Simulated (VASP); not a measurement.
# RuRh (P-6m2) in VASP: notebook, part 2 of 2

VASP 6.6.1. Earlier steps stand in the parts before.

### Step 4. Single point, PBEsol (biaxial strain in the a-b plane: +3.0 %, then relaxed in part)

File INCAR:

```
PREC = Accurate
ENCUT = 520
EDIFF = 1E-7
ISMEAR = 0
SIGMA = 0.1
LREAL = F
LASPH = T
NELM = 100
ALGO = Fast
ISIF = 2
LWAVE = F
LCHARG = F
GGA = PS
NBANDS = 22
```

File KPOINTS:

```
Automatic mesh
0
Gamma
  18 18 10
```

File POSCAR:

```
RuRh
1.0
    2.7696998042      0.0000000000      0.0000000000
   -1.3848499021      2.3986303913      0.0000000000
    0.0000000000      0.0000000000      4.2007633564
Ru Rh
1 1
Direct
    0.0000000000      0.0000000000      0.5000000000
    0.6666666667      0.3333333333      0.0000000000
```

Potentials or basis: VASP PAW PBE potentials, release 64 (Ru_pv, Rh_pv).

Command:

```
$ cat potpaw_PBE.64/Ru_pv/POTCAR potpaw_PBE.64/Rh_pv/POTCAR > POTCAR
$ mpirun -np 1 vasp_std > vasp.out
```

OUTCAR:

```text
PREC = Accurate
   ENCUT = 520
   EDIFF = 1E-7
   ISMEAR = 0
   LREAL = F
   LASPH = T
   NELM = 100
   ISIF = 2
   GGA = PS

 ion  position               nearest neighbor table
   1  0.000  0.000  0.500-   2 2.64   2 2.64   2 2.64   2 2.64   2 2.64   2 2.64
   2  0.667  0.333  0.000-   1 2.64   1 2.64   1 2.64   1 2.64   1 2.64   1 2.64

  LATTYP: Found a hexagonal cell.
 ALAT       =     2.7696998042
 C/A-ratio  =     1.5166854365

  Lattice vectors:

[... 786 lines left out ...]

 [... further k-points ...]

------------------------ aborting loop because EDIFF is reached ----------------------------------------

  FORCE on cell =-STRESS in cart. coord.  units (eV):
  Direction    XX          YY          ZZ          XY          YZ          ZX
  --------------------------------------------------------------------------------------
  -------------------------------------------------------------------------------------
  Total       -2.7301688     -2.7301688     -0.0142698      0.0000000     -0.0000000     -0.0000000
  in kB     -156.7385523   -156.7385523     -0.8192289      0.0000000     -0.0000000     -0.0000000
  external PRESSURE =    -104.7654445 kB  Pullay stress =       0.0000000 kB

 VOLUME and BASIS-vectors are now :
 -----------------------------------------------------------------------------
  energy-cutoff  :      520.00
  volume of cell :       27.91
      direct lattice vectors                 reciprocal lattice vectors
     2.769699804  0.000000000  0.000000000     0.361049959  0.208452291  0.000000000
    -1.384849902  2.398630391  0.000000000     0.000000000  0.416904582  0.000000000
     0.000000000  0.000000000  4.200763356     0.000000000  0.000000000  0.238051972

 POSITION                                       TOTAL-FORCE (eV/Angst)
 -----------------------------------------------------------------------------------
      0.00000      0.00000      2.10038        -0.000000      0.000000      0.000000
      1.38485      0.79954      0.00000         0.000000     -0.000000      0.000000
 -----------------------------------------------------------------------------------
    total drift:                               -0.000000      0.000000      0.000000

  FREE ENERGIE OF THE ION-ELECTRON SYSTEM (eV)
  ---------------------------------------------------
  free  energy   TOTEN  =       -18.1802415930 eV

  energy  without entropy=      -18.1692664452  energy(sigma->0) =      -18.17475402
```

OSZICAR:

```text
N       E                     dE             d eps       ncg     rms          rms(c)
DAV:   1     0.307454479083E+03    0.30745E+03   -0.17826E+04  9768   0.147E+03
DAV:   2    -0.131575883663E+02   -0.32061E+03   -0.30975E+03 10116   0.454E+02
DAV:   3    -0.195906135626E+02   -0.64330E+01   -0.64008E+01 11658   0.727E+01
DAV:   4    -0.196338386741E+02   -0.43225E-01   -0.43169E-01 11654   0.593E+00
DAV:   5    -0.196343761030E+02   -0.53743E-03   -0.53596E-03 10852   0.656E-01    0.167E+01
RMM:   6    -0.182582377202E+02    0.13761E+01   -0.30900E+00  9893   0.143E+01    0.460E+00
RMM:   7    -0.182993487081E+02   -0.41111E-01   -0.32288E-01 10490   0.402E+00    0.319E+00
RMM:   8    -0.181880014338E+02    0.11135E+00   -0.76227E-02 10689   0.219E+00    0.131E+00
RMM:   9    -0.181806986106E+02    0.73028E-02   -0.13710E-02 11296   0.112E+00    0.212E-01
RMM:  10    -0.181802207183E+02    0.47789E-03   -0.12870E-03 11463   0.316E-01    0.293E-02
RMM:  11    -0.181802410227E+02   -0.20304E-04   -0.14135E-04 11850   0.118E-01    0.923E-03
RMM:  12    -0.181802419453E+02   -0.92263E-06   -0.20526E-05 12697   0.423E-02    0.475E-03
RMM:  13    -0.181802417814E+02    0.16392E-06   -0.45489E-06 12475   0.210E-02    0.228E-03
RMM:  14    -0.181802415295E+02    0.25192E-06   -0.16025E-06 11695   0.127E-02    0.127E-03
RMM:  15    -0.181802415930E+02   -0.63537E-07   -0.57346E-07 10028   0.672E-03
   1 F= -.18180242E+02 E0= -.18174754E+02  d E =-.109751E-01
```

stdout:

```text
POSCAR found type information on POSCAR RuRh
 POSCAR found :  2 types and       2 ions
 scaLAPACK will be used
 -----------------------------------------------------------------------------
|                                                                             |
|                                                                             |
|     You enforced a specific xc type in the INCAR file but a different       |
|     I HOPE YOU KNOW WHAT YOU ARE DOING!                                     |
|                                                                             |
 -----------------------------------------------------------------------------

 LDA part: xc-table for (Slater+PW92), standard interpolation
 POSCAR, INCAR and KPOINTS ok, starting setup
 FFT: planning ... GRIDC
 FFT: planning ... GRID_SOFT
 FFT: planning ... GRID
 WAVECAR not read
 entering main loop
WARNING in EDDRMM: call to ZHEGV failed, returncode =   6  3     21
```

Run time: 49 s. Hardware: 1 thread of Intel Xeon 6975P-C (Granite Rapids), shared host; peak memory 0.24 GiB.

Results:

* Free energy: -18.1802 eV
* Pressure: -10.5 GPa
* Band gap on the k mesh: zero (an odd number of electrons rules out a gap without spin polarisation)

Stress tensor (GPa, compression positive):
```
-15.67   0.00   0.00
  0.00 -15.67   0.00
  0.00   0.00  -0.08
```

Levels at points of the mesh, in eV from the Fermi level:
```tsv
k point	band 10	band 11	band 12	band 13	band 14	band 15	band 16	band 17	band 18	band 19
(0.00, 0.00, 0.00)	-3.02	-2.41	-2.21	-2.21	-2.10	-2.10	0.56	0.56	1.38	9.80
(0.50, 0.00, 0.00)	-3.61	-2.32	-2.23	-1.71	0.11	1.30	1.32	3.08	5.20	10.22
(0.00, 0.00, 0.50)	-3.34	-3.09	-3.09	-3.07	-2.59	-0.31	-0.31	0.26	0.26	10.23
(0.50, 0.00, 0.50)	-4.39	-2.06	-1.31	-0.40	0.13	0.26	1.32	2.57	2.86	9.23
```

Caveat: the cell differs from its parent crystal (biaxial strain in the a-b plane: +3.0 %, then relaxed in part); the cell stands under tension; the PAW data sets were made with another functional, which shifts forces and pressure a little.

### Step 5. Single point, PBEsol (biaxial strain in the a-b plane: +3.0 %)

File INCAR:

```
SYSTEM = RuRh
PREC     = Accurate       ! precision mode
ENCUT    = 520            ! plane-wave cutoff, eV
EDIFF    = 1E-6           ! SCF threshold, eV
ISMEAR   = 0              ! smearing method
SIGMA    = 0.1            ! smearing width, eV
LREAL    = .False.        ! projectors in reciprocal space
LASPH    = .True.         ! aspherical terms in the spheres
NELM     = 80             ! most SCF steps
ALGO     = Fast           ! electronic algorithm
ISIF     = 2              ! what is computed and relaxed
LWAVE    = .False.        ! write WAVECAR
LCHARG   = .False.        ! write CHGCAR
GGA      = PS             ! functional
NBANDS   = 22             ! bands
```

File KPOINTS:

```
Automatic mesh
0
Gamma
  18 18 10
  0 0 0
```

POSCAR, as its differences from that of step 4:

```diff
@@ -4,3 +4,3 @@
    -1.3848499021      2.3986303913      0.0000000000
-    0.0000000000      0.0000000000      4.2007633564
+    0.0000000000      0.0000000000      4.2053473730
 Ru Rh
```

Command:

```
$ cat potpaw_PBE.64/Ru_pv/POTCAR potpaw_PBE.64/Rh_pv/POTCAR > POTCAR
$ mpirun -np 1 vasp_std > vasp.out
```

Run time: 43 s. Hardware: 1 thread of Intel Xeon 6975P-C (Granite Rapids), shared host; peak memory 0.24 GiB.

It converged, with:

| Quantity | Value |
| --- | --- |
| Free energy | -18.1802 eV |
| Pressure | -10.9 GPa |
| Band gap on the k mesh | zero (an odd number of electrons rules out a gap without spin polarisation) |

Stress tensor (GPa, compression positive):
```
-15.96   0.00   0.00
  0.00 -15.96   0.00
  0.00   0.00  -0.78
```

Levels at points of the mesh, in eV from the Fermi level:
| k point | band 11 | band 12 | band 13 | band 14 | band 15 | band 16 | band 17 | band 18 |
| --- | --- | --- | --- | --- | --- | --- | --- | --- |
| (0.00, 0.00, 0.00) | -2.42 | -2.20 | -2.20 | -2.10 | -2.10 | 0.56 | 0.56 | 1.37 |
| (0.50, 0.00, 0.00) | -2.32 | -2.23 | -1.71 | 0.12 | 1.29 | 1.32 | 3.08 | 5.19 |
| (0.00, 0.00, 0.50) | -3.08 | -3.08 | -3.07 | -2.59 | -0.31 | -0.31 | 0.26 | 0.26 |
| (0.50, 0.00, 0.50) | -2.05 | -1.30 | -0.39 | 0.13 | 0.26 | 1.32 | 2.57 | 2.86 |

Caveat: the cell differs from its parent crystal (biaxial strain in the a-b plane: +3.0 %); the cell stands under tension; the PAW data sets were made with another functional, which shifts forces and pressure a little.

### Step 6. Summary

| cell | further INCAR settings | gap on the mesh (eV) | pressure (GPa) |
| --- | --- | --- | --- |
| a = 2.729, b = 2.729, c = 4.242 Å, angles 90.0, 90.0, 120.0°, 2 atoms | ALGO = Fast; EDIFF = 1e-06; NBANDS = 22 | none | -6.0 |
| a = 2.729, b = 2.729, c = 4.244 Å, angles 90.0, 90.0, 120.0°, 2 atoms | ALGO = Fast; EDIFF = 1e-06; NBANDS = 22 | none | -6.1 |
| a = 2.770, b = 2.770, c = 4.201 Å, angles 90.0, 90.0, 120.0°, 2 atoms | ALGO = Fast; EDIFF = 1e-07; NBANDS = 22 | none | -10.5 |
| a = 2.770, b = 2.770, c = 4.205 Å, angles 90.0, 90.0, 120.0°, 2 atoms | ALGO = Fast; EDIFF = 1e-06; NBANDS = 22 | none | -10.9 |

Alike in all rows: task single point; level PBEsol; potentials or basis VASP PAW PBE potentials, release 64 (Ru_pv, Rh_pv); no spin polarisation; k mesh 18 × 18 × 10; cutoff (eV) 520; smearing gaussian 0.1 eV.

Caveats: the cell stands under tension; the PAW data sets were made with another functional, which shifts forces and pressure a little.

Total energies depend on the potentials used, so only differences within one code and one set of settings carry meaning.
